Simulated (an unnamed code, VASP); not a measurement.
# Cross-check of Si17Ge48O50 (amorphous SiO2 against Ge(100), 5.9 A) between VASP and the unnamed code

Wanted: the spread between two codes on one cell, functional and k mesh. Of the first pair: The structure shown is the start of the unnamed-code relaxation below; VASP solves that cell, so the two are compared at the walk's first step.

Program: the unnamed code. Level of theory: plane waves, with VASP 6.6.1 beside it; PBE. Results are calculated unless marked as measured.

## (1) Set-up

The cell holds 115 atoms: 48 Ge, 17 Si and 50 O. Its edges and angles: a = 11.440 Å, b = 11.440 Å, c = 16.503 Å, α = 90.0°, β = 90.0°, γ = 90.0°. It derives from Ge (6 planes of diamond Ge(100)). A slab of 6 planes of diamond Ge(100) (starting lattice constant a = 5.72 A), 11.44 x 11.44 A in plane. 67 atoms (17 Si, 50 O) packed at random between the slab and its periodic image at 2.2 g/cm^3 (a layer of 7.4 A) and pushed apart as soft spheres. Langevin MD at fixed cell with the MACE-MP-0b2 small potential (Batatia et al., arXiv:2401.00096), steps of 1.5 fs: 0.63 ps at 3200 K with the crystal held, 3200 to 600 K in 1.8 ps with the crystal held, 600 to 300 K in 0.9 ps with its inner planes held; soft walls kept the melt out of the crystal while it was held. Then all atoms and the cell's height relaxed. The structure's axis is c.

## (2) the unnamed code: relaxation, PBE

The unnamed code runs on its default PAW (the set named soft_2) files.

The two programs are compared at the cell with which this relaxation starts, whose forces are those of its first step.

input.yaml reads:

```yaml
crystal:
  lattice:
    - [11.44, 0.0, 0.0]
    - [0.0, 11.44, 0.0]
    - [0.0, 0.0, 16.50262]
  atoms:
    - { symbol: Ge, position: [0.97181, 0.01148, 0.29829] }
    - { symbol: Ge, position: [0.16333, 0.14178, 0.03554] }
    - { symbol: Ge, position: [0.94236, 0.31278, 0.15048] }
    - { symbol: Ge, position: [0.11401, 0.38234, 0.23664] }
    - { symbol: Ge, position: [0.24242, 0.9947, 0.13432] }
    - { symbol: Ge, position: [0.37808, 0.12174, 0.21583] }
    - { symbol: Ge, position: [0.24753, 0.24274, 0.30833] }
    - { symbol: Ge, position: [0.36065, 0.35374, 0.06574] }
    - { symbol: Ge, position: [0.09507, 0.13256, 0.38781] }
    - { symbol: Ge, position: [0.98405, 0.23839, 0.49646] }
    - { symbol: Ge, position: [0.1959, 0.01085, 0.49751] }
    - { symbol: Ge, position: [0.38725, 0.35765, 0.39817] }
    - { symbol: Ge, position: [0.99797, 0.50129, 0.33386] }
    - { symbol: Ge, position: [0.13725, 0.61805, 0.07305] }
    - { symbol: Ge, position: [0.99678, 0.73752, 0.15193] }
    - { symbol: Ge, position: [0.11355, 0.88251, 0.22783] }
    - { symbol: Ge, position: [0.26025, 0.49666, 0.16087] }
    - { symbol: Ge, position: [0.37505, 0.62788, 0.24751] }
    - { symbol: Ge, position: [0.24104, 0.76136, 0.32291] }
    - { symbol: Ge, position: [0.35363, 0.82452, 0.07779] }
    - { symbol: Ge, position: [0.13, 0.62587, 0.41342] }
    - { symbol: Ge, position: [0.00605, 0.78317, 0.47816] }
    - { symbol: Ge, position: [0.26358, 0.47501, 0.49474] }
    - { symbol: Ge, position: [0.34767, 0.90451, 0.40939] }
    - { symbol: Ge, position: [0.48697, 0.99963, 0.31361] }
    - { symbol: Ge, position: [0.6563, 0.17926, 0.01868] }
    - { symbol: Ge, position: [0.52332, 0.25202, 0.13831] }
    - { symbol: Ge, position: [0.62116, 0.3796, 0.24037] }
    - { symbol: Ge, position: [0.74224, 0.95975, 0.12314] }
    - { symbol: Ge, position: [0.84605, 0.12684, 0.20576] }
[... 79 atom lines left out ...]
    - { symbol: O, position: [0.75305, 0.04936, 0.70202] }
    - { symbol: O, position: [0.24577, 0.72062, 0.03483] }
    - { symbol: O, position: [0.41073, 0.66199, 0.88569] }
    - { symbol: O, position: [0.63433, 0.44345, 0.62295] }
    - { symbol: O, position: [0.18402, 0.3101, 0.83016] }
    - { symbol: O, position: [0.60342, 0.9126, 0.53087] }
kpoints:
  mp_grid: { grid: [1, 1, 1] }
hamiltonian:
  xc: pbe
scf:
  occupations: { method: fermi_dirac, width: 0.025 }
output:
  forces: true
relax:
  f_tol: 0.04
  max_steps: 250
  cell: { fix: [a, b, alpha, beta, gamma] }
```

On the command line:

```sh
$ dft run input.yaml --threads 4 --pin off --max-ram 15872MiB --backend cpu --events-out ev --progress --plain --runs-dir out
```

Numbers of over 12 decimals in the logs are rounded to 6 here.

Output:

```text
Engine: dft, aarch64-unknown-linux-gnu
Pseudopotentials: kind: paw
Pseudopotential: Ge, paw, valence charge 14, recommended cutoff 420 eV (normal), Ge.paw
Pseudopotential: Si, paw, valence charge 4, recommended cutoff 420 eV (normal), Si.paw
Pseudopotential: O, paw, valence charge 6, recommended cutoff 420 eV (normal), O.paw
Functional definition: PBE
  parameter kappa = 0.804
  parameter beta = 0.066725
  exchange = pbe_x(kappa = kappa, mu = beta*pi^2/3)
  correlation = pbe_c(beta = beta)
Crystal: 115 atoms, lattice volume = 2159.757 Å³
Basis set: ecut = 420 eV, 42263 PW (Γ), exchange–correlation on 160×160×240 points (8 copies of the dense FFT grid, shifted against one another)
Bands: 635, of which v1, the nominal top of the filled ones, is band 520 counted from 1 (519 counted from 0)
Symmetry: 1 space group operations
Space group: P1 (ITA 1), of the structure as read, at distance tolerance 1.3e-4 Å
k-points: 1
Non-local potential: Ge, projectors of the file, l = 0: 2, l = 1: 2, l = 2: 3, l = 3: 1
Non-local potential: Si, projectors of the file, l = 0: 2, l = 1: 2, l = 2: 2
Non-local potential: O, projectors of the file, l = 0: 2, l = 1: 2, l = 2: 1
PAW form: soft (Blöchl's): semilocal exchange-correlation on the pseudo side does not see the compensation charge
PAW one-centre angular grid: Ge, 590 points (default); XC on 64 Gauss nodes
PAW one-centre angular grid: Si, 110 points (default); XC on 64 Gauss nodes
PAW one-centre angular grid: O, 110 points (default); XC on 64 Gauss nodes
Initial density: superposition of atomic densities (neutral atoms: chi_scale 0, normalization atom), corrected by the library's trained network
Initial wavefunctions: pseudopotential atomic-orbital guess
Functional: x = pbe(κ = 0.804, μ = 0.219515), c = pbe(β = 0.066725)
SCF iter   1: F=—  HF=-245372.888503 eV  |F-HF|=—  |Δ(HF+E_count)|=         —  Δρ=4.57e-3  dr2=1.05e0  ethr=1.77e-3  ⟨swp⟩=6.0  Hψ=2450  notcnv=0  defer=21
preconditioner: auto → Resta (q_TF=auto, 2.415 Å⁻¹)  ε∞=2.7  [insulator: Δε(μ)=0.242 eV  Ē_g=19.744 eV  σ=0.025 eV  W_gap=0.98  n_scr=520 (ndim 8)  ℏωp=25.8 eV  f_vac=0.180  D(μ)=1.28/eV (n_scr^D=0)  ε∞_Penn≈2.7]
SCF iter   2: F=—  HF=-245372.740509 eV  |F-HF|=—  |Δ(HF+E_count)|=   1.48e-1  Δρ=2.84e-3  dr2=5.87e-1  ethr=1.01e-4  ⟨swp⟩=2.0  Hψ=845  notcnv=0  defer=102
preconditioner: auto → LDOS  [insulator: Δε(μ)=0.101 eV  Ē_g=19.742 eV  σ=0.025 eV  W_gap=0.77  n_scr=520 (ndim 8)  ℏωp=25.8 eV  f_vac=0.180  D(μ)=16.57/eV (n_scr^D=58)  ε∞_Penn≈2.7  β→1.0]
SCF iter   3: F=—  HF=-245372.697357 eV  |F-HF|=—  |Δ(HF+E_count)|=   4.32e-2  Δρ=1.08e-3  dr2=5.95e-2  ethr=5.64e-5  ⟨swp⟩=2.0  Hψ=710  notcnv=0  defer=102
SCF iter   4: F=—  HF=-245372.693962 eV  |F-HF|=—  |Δ(HF+E_count)|=   3.39e-3  Δρ=5.64e-4  dr2=9.67e-3  ethr=5.73e-6  ⟨swp⟩=2.0  Hψ=1066  notcnv=0  defer=102
SCF iter   5: F=—  HF=-245372.692828 eV  |F-HF|=—  |Δ(HF+E_count)|=   1.13e-3  Δρ=2.72e-4  dr2=1.94e-3  ethr=9.30e-7  ⟨swp⟩=2.0  Hψ=811  notcnv=0  defer=102
SCF iter   6: F=—  HF=-245372.692647 eV  |F-HF|=—  |Δ(HF+E_count)|=   1.81e-4  Δρ=9.36e-5  dr2=3.65e-4  ethr=1.86e-7  ⟨swp⟩=2.0  Hψ=809  notcnv=0  defer=102
SCF iter   7: F=—  HF=-245372.692672 eV  |F-HF|=—  |Δ(HF+E_count)|=   2.54e-5  Δρ=5.72e-5  dr2=1.40e-4  ethr=3.51e-8  ⟨swp⟩=2.0  Hψ=784  notcnv=0  defer=102
SCF iter   8: F=—  HF=-245372.692655 eV  |F-HF|=—  |Δ(HF+E_count)|=   1.75e-5  Δρ=3.59e-5  dr2=5.59e-5  ethr=1.34e-8  ⟨swp⟩=2.0  Hψ=785  notcnv=0  defer=102
SCF iter   9: F=—  HF=-245372.692740 eV  |F-HF|=—  |Δ(HF+E_count)|=   8.49e-5  Δρ=2.07e-5  dr2=1.77e-5  ethr=5.37e-9  ⟨swp⟩=2.0  Hψ=912  notcnv=0  defer=102
SCF iter  10: F=—  HF=-245372.692737 eV  |F-HF|=—  |Δ(HF+E_count)|=   2.57e-6  Δρ=1.27e-5  dr2=5.27e-6  ethr=1.70e-9  ⟨swp⟩=2.0  Hψ=924  notcnv=0  defer=102
SCF iter  11: F=—  HF=-245372.692737 eV  |F-HF|=—  |Δ(HF+E_count)|=   4.79e-7  Δρ=5.61e-6  dr2=8.36e-7  ethr=5.07e-10  ⟨swp⟩=2.0  Hψ=810  notcnv=0  defer=102
SCF iter  12: F=—  HF=-245372.692737 eV  |F-HF|=—  |Δ(HF+E_count)|=   2.17e-7  Δρ=2.58e-6  dr2=1.63e-7  ethr=8.04e-11  ⟨swp⟩=2.0  Hψ=970  notcnv=0  defer=102
SCF iter  13: F=-245372.692737 eV  HF=-245372.692737 eV  |F-HF|=1.49e-8  |Δ(HF+E_count)|=   2.67e-8  Δρ=1.15e-6  dr2=3.49e-8  ethr=9.62e-12  ⟨swp⟩=4.0  Hψ=1830  notcnv=0
SCF 1 converged in 13 iterations: F = -245372.692737 eV  dr2 = 3.49e-8
  greatest PAW one-centre occupation: 0.999 electrons in one spin orbital (limit 2), on the Ge atom at site 1 (counted from 0), in its partial waves of l = 2
relax step   1: F+E_penalty+E_count = -245372.69273699 eV  Δ(F+E_penalty+E_count) = +0.000e0 eV  max|allowed force component| = 1.811e0 eV/Å  Δτ_max = 0.0000 Å  P = -0.142 GPa  Ω = 2159.757 Å³  fix = [a, b, alpha, beta, gamma]  reactions: a +0.409, b -1.081 GPa; alpha +0.965, beta -0.747, gamma +0.754 GPa/rad  (13 SCF iters, dr2 threshold 1.00e-7 eV, accepted)
[...]
- { symbol: Ge, position: [0.086374, 0.132886, 0.388215] }
    - { symbol: Ge, position: [0.998495, 0.230266, 0.516171] }
    - { symbol: Ge, position: [0.189282, 0.00211551, 0.482649] }
    - { symbol: Ge, position: [0.330344, 0.385361, 0.393864] }
    - { symbol: Ge, position: [0.995034, 0.498260, 0.331717] }
    - { symbol: Ge, position: [0.142499, 0.619545, 0.078251] }
    - { symbol: Ge, position: [0.992460, 0.727603, 0.154890] }
    - { symbol: Ge, position: [0.109014, 0.872955, 0.231154] }
    - { symbol: Ge, position: [0.257277, 0.489203, 0.161007] }
    - { symbol: Ge, position: [0.377244, 0.613537, 0.248385] }
    - { symbol: Ge, position: [0.241524, 0.749247, 0.324471] }
    - { symbol: Ge, position: [0.349779, 0.813565, 0.078600] }
    - { symbol: Ge, position: [0.124891, 0.619144, 0.416005] }
    - { symbol: Ge, position: [0.00747383, 0.783251, 0.475995] }
    - { symbol: Ge, position: [0.241058, 0.482597, 0.515125] }
    - { symbol: Ge, position: [0.350371, 0.902061, 0.402311] }
    - { symbol: Ge, position: [0.489136, 0.996422, 0.306453] }
    - { symbol: Ge, position: [0.655624, 0.172142, 0.019657] }
    - { symbol: Ge, position: [0.520524, 0.254184, 0.141199] }
    - { symbol: Ge, position: [0.627880, 0.373809, 0.244364] }
    - { symbol: Ge, position: [0.745999, 0.966969, 0.123541] }
    - { symbol: Ge, position: [0.851178, 0.133299, 0.202975] }
    - { symbol: Ge, position: [0.747580, 0.233360, 0.322039] }
    - { symbol: Ge, position: [0.978898, 0.409881, -0.017767] }
[...]
- { symbol: Ge, position: [0.779846, 0.463095, 0.159315] }
    - { symbol: Ge, position: [0.862378, 0.617075, 0.247810] }
    - { symbol: Ge, position: [0.731547, 0.748954, 0.327416] }
    - { symbol: Ge, position: [0.853040, 0.798557, 0.049894] }
    - { symbol: Ge, position: [0.588943, 0.651206, 0.427237] }
    - { symbol: Ge, position: [0.484710, 0.819673, 0.503378] }
    - { symbol: Ge, position: [0.698924, 0.529753, 0.534587] }
    - { symbol: Ge, position: [0.853246, 0.894235, 0.399967] }
    - { symbol: Si, position: [0.726272, 0.160535, 0.637919] }
    - { symbol: Si, position: [0.471866, 0.288432, 0.892290] }
    - { symbol: Si, position: [0.747401, 0.430646, 0.685247] }
    - { symbol: Si, position: [0.129217, 0.607577, 0.722802] }
    - { symbol: Si, position: [0.254882, 0.235241, 0.577976] }
    - { symbol: Si, position: [0.494573, 0.696783, 0.809410] }
    - { symbol: Si, position: [0.148481, 0.330779, 0.733922] }
    - { symbol: Si, position: [0.845078, 0.947561, 0.723984] }
    - { symbol: Si, position: [0.324204, 0.745127, 0.669862] }
    - { symbol: Si, position: [0.404353, 0.818847, 0.904508] }
    - { symbol: Si, position: [0.184828, 0.811282, 0.812245] }
    - { symbol: Si, position: [0.252631, 0.180307, 0.846686] }
    - { symbol: Si, position: [0.934770, 0.876854, 0.886768] }
    - { symbol: Si, position: [0.891121, 0.691552, 0.646420] }
    - { symbol: Si, position: [0.925146, 0.126073, 0.942808] }
    - { symbol: Si, position: [0.643138, 0.487372, 0.850004] }
    - { symbol: Si, position: [0.032573, 0.121359, 0.765104] }
    - { symbol: O, position: [0.721033, 0.714920, 0.041129] }
    - { symbol: O, position: [0.587067, 0.184109, 0.621520] }
    - { symbol: O, position: [0.647599, 0.019933, 0.044401] }
    - { symbol: O, position: [0.225404, 0.261565, 0.076289] }
    - { symbol: O, position: [0.835130, 0.820722, 0.673335] }
    - { symbol: O, position: [0.833091, 0.907189, 0.819709] }
    - { symbol: O, position: [0.429726, 0.682072, 0.721785] }
    - { symbol: O, position: [0.789205, 0.424687, 0.489474] }
    - { symbol: O, position: [0.102585, 0.886891, 0.529054] }
    - { symbol: O, position: [0.785105, 0.292186, 0.665008] }
    - { symbol: O, position: [0.248172, 0.842052, 0.723238] }
    - { symbol: O, position: [0.222024, 0.096218, 0.571384] }
    - { symbol: O, position: [0.382457, 0.794822, 0.586814] }
    - { symbol: O, position: [0.252682, 0.289112, 0.671287] }
    - { symbol: O, position: [0.035913, 0.245623, 0.713801] }
    - { symbol: O, position: [0.935681, 0.984396, 0.954216] }
    - { symbol: O, position: [0.609491, 0.615505, 0.811315] }
    - { symbol: O, position: [0.112408, 0.466954, 0.723990] }
    - { symbol: O, position: [0.567569, 0.199062, 0.931734] }
    - { symbol: O, position: [0.744367, 0.442405, 0.784332] }
    - { symbol: O, position: [0.804385, 0.186057, 0.974659] }
    - { symbol: O, position: [0.685385, 0.500063, 0.945159] }
    - { symbol: O, position: [0.391219, 0.208648, 0.829455] }
    - { symbol: O, position: [1.003873, 0.668311, 0.703324] }
[...]
- { symbol: O, position: [0.389264, 0.356010, 0.959842] }
    - { symbol: O, position: [0.919507, 0.699958, 0.549880] }
    - { symbol: O, position: [0.748603, 0.051102, 0.703424] }
    - { symbol: O, position: [0.230152, 0.732403, 0.030893] }
    - { symbol: O, position: [0.411027, 0.672867, 0.891138] }
    - { symbol: O, position: [0.632852, 0.457490, 0.626094] }
    - { symbol: O, position: [0.187757, 0.308522, 0.829326] }
    - { symbol: O, position: [0.609580, 0.902141, 0.539279] }
```

It took 11 min on 4 threads of Arm Neoverse V1, shared host; peak memory 3.5 GiB.

Reading the cycles: dr2 is the Hartree energy of the density residual (eV), the measure of convergence; HF is the Harris–Foulkes estimate of the energy, which meets the free energy F at convergence.

## (3) VASP: single point, PBE, start cell, pair 1

The same cell, functional, mesh and smearing now go to VASP, with its own data sets.

Lines of VASP's logs that name or quote its potential files are left out.

INCAR reads:

```
SYSTEM = Si17Ge48O50
PREC = Accurate
ENCUT = 520
EDIFF = 1E-06
NELM = 120
ISMEAR = -1
SIGMA = 0.025
LREAL = Auto
ALGO = Normal
GGA = PE
NBANDS = 608
LORBIT = 11
LWAVE = .FALSE.
LCHARG = .FALSE.
ISIF = 2
LASPH = .TRUE.
GGA_COMPAT = .FALSE.
EFERMI = MIDGAP
NCORE = 4
```

POSCAR reads:

```
Si17Ge48O50
1.0
   11.4400000000      0.0000000000      0.0000000000
    0.0000000000     11.4400000000      0.0000000000
    0.0000000000      0.0000000000     16.5026200000
Ge Si O
48 17 50
Direct
    0.9718094406      0.0114772727      0.2982920288
    0.1633304196      0.1417832168      0.0355398113
    0.9423601399      0.3127797203      0.1504791360
    0.1140122378      0.3823426573      0.2366412121
    0.2424213287      0.9947027972      0.1343180659
    0.3780769231      0.1217395105      0.2158323951
    0.2475262238      0.2427360140      0.3083328587
    0.3606468531      0.3537412587      0.0657410763
    0.0950699301      0.1325611888      0.3878111476
    0.9840472028      0.2383916084      0.4964605620
    0.1959003497      0.0108479021      0.4975088804
    0.3872465035      0.3576486014      0.3981670789
    0.9979720280      0.5012937063      0.3338621383
    0.1372465035      0.6180506993      0.0730490068
    0.9967832168      0.7375174825      0.1519273909
    0.1135489510      0.8825087413      0.2278304899
    0.2602534965      0.4966608392      0.1608714253
    0.3750524476      0.6278758741      0.2475122132
    0.2410402098      0.7613636364      0.3229123618
    0.3536276224      0.8245192308      0.0777876483
    0.1300000000      0.6258741259      0.4134192025
    0.0060489510      0.7831730769      0.4781604376
    0.2635839161      0.4750087413      0.4947396232
    0.3476660839      0.9045104895      0.4093895394
    0.4869667832      0.9996328671      0.3136108085
    0.6563024476      0.1792569930      0.0186818820
    0.5233216783      0.2520192308      0.1383113712
    0.6211625874      0.3795979021      0.2403678931
    0.7422377622      0.9597465035      0.1231380229
    0.8460489510      0.1268356643      0.2057612670
[... 79 atom lines left out ...]
    0.7530506993      0.0493618881      0.7020218608
    0.2457692308      0.7206206294      0.0348308329
    0.4107342657      0.6619930070      0.8856896662
    0.6343269231      0.4434527972      0.6229495680
    0.1840209790      0.3100961538      0.8301590899
    0.6034178322      0.9125961538      0.5308672199
```

KPOINTS reads:

```
Automatic mesh
0
Gamma
1 1 1
0 0 0
```

PAW data sets: Ge_d, Si and O (PBE family, release 64).

On the command line:

```sh
$ mpirun -np 16 vasp_gam
```

Output:

```text
[banner, memory and clock lines left out]
running   16 mpi-ranks, on    1 nodes
[...]
LDA part: xc-table for (Slater+PW92), standard interpolation
 POSCAR, INCAR and KPOINTS ok, starting setup
[...]
entering main loop
       N       E                     dE             d eps       ncg     rms          rms(c)
DAV:   1     0.315574931692E+05    0.31557E+05   -0.34653E+05  1376   0.448E+03
DAV:   2     0.717513168318E+04   -0.24382E+05   -0.23388E+05  1216   0.118E+03
DAV:   3     0.498864785732E+03   -0.66763E+04   -0.63220E+04  1280   0.372E+02
DAV:   4    -0.699493958621E+03   -0.11984E+04   -0.11511E+04  1416   0.165E+02
[...]
DAV:  20    -0.714414748601E+03   -0.28072E-05   -0.59766E-05  1400   0.306E-02    0.623E-03
DAV:  21    -0.714414749287E+03   -0.68612E-06   -0.20854E-05  1264   0.193E-02    0.412E-03
DAV:  22    -0.714414749735E+03   -0.44800E-06   -0.92277E-06  1056   0.137E-02
   1 F= -.71441475E+03 E0= -.71440043E+03  d E =-.286462E-01
```

From OUTCAR (step 3):

```text
  FREE ENERGIE OF THE ION-ELECTRON SYSTEM (eV)
  ---------------------------------------------------
  free  energy   TOTEN  =      -714.4147497349 eV

  energy  without entropy=     -714.3861035008  energy(sigma->0) =     -714.40042662

[... 1 further part left out ...]
```

The run ends at a pressure of -0.12 GPa, with forces up to 2.0 eV/Å.

[end of part 1 of 2]

[Lines on the potential files, build, host, timing and source positions are cut from VASP's logs without a mark.]

[Logs are printed without paths, hosts, clocks, repeated set-up lines and the standing remarks that a program may print on its own settings, such as how far it seeks lower states.]

[Hosts, paths, dates, database ids (printed as entryN), source tags and the programs' standing remarks are cut or masked in the printed files.]

[VASP runs that did not converge can be left out without a line of their own.]
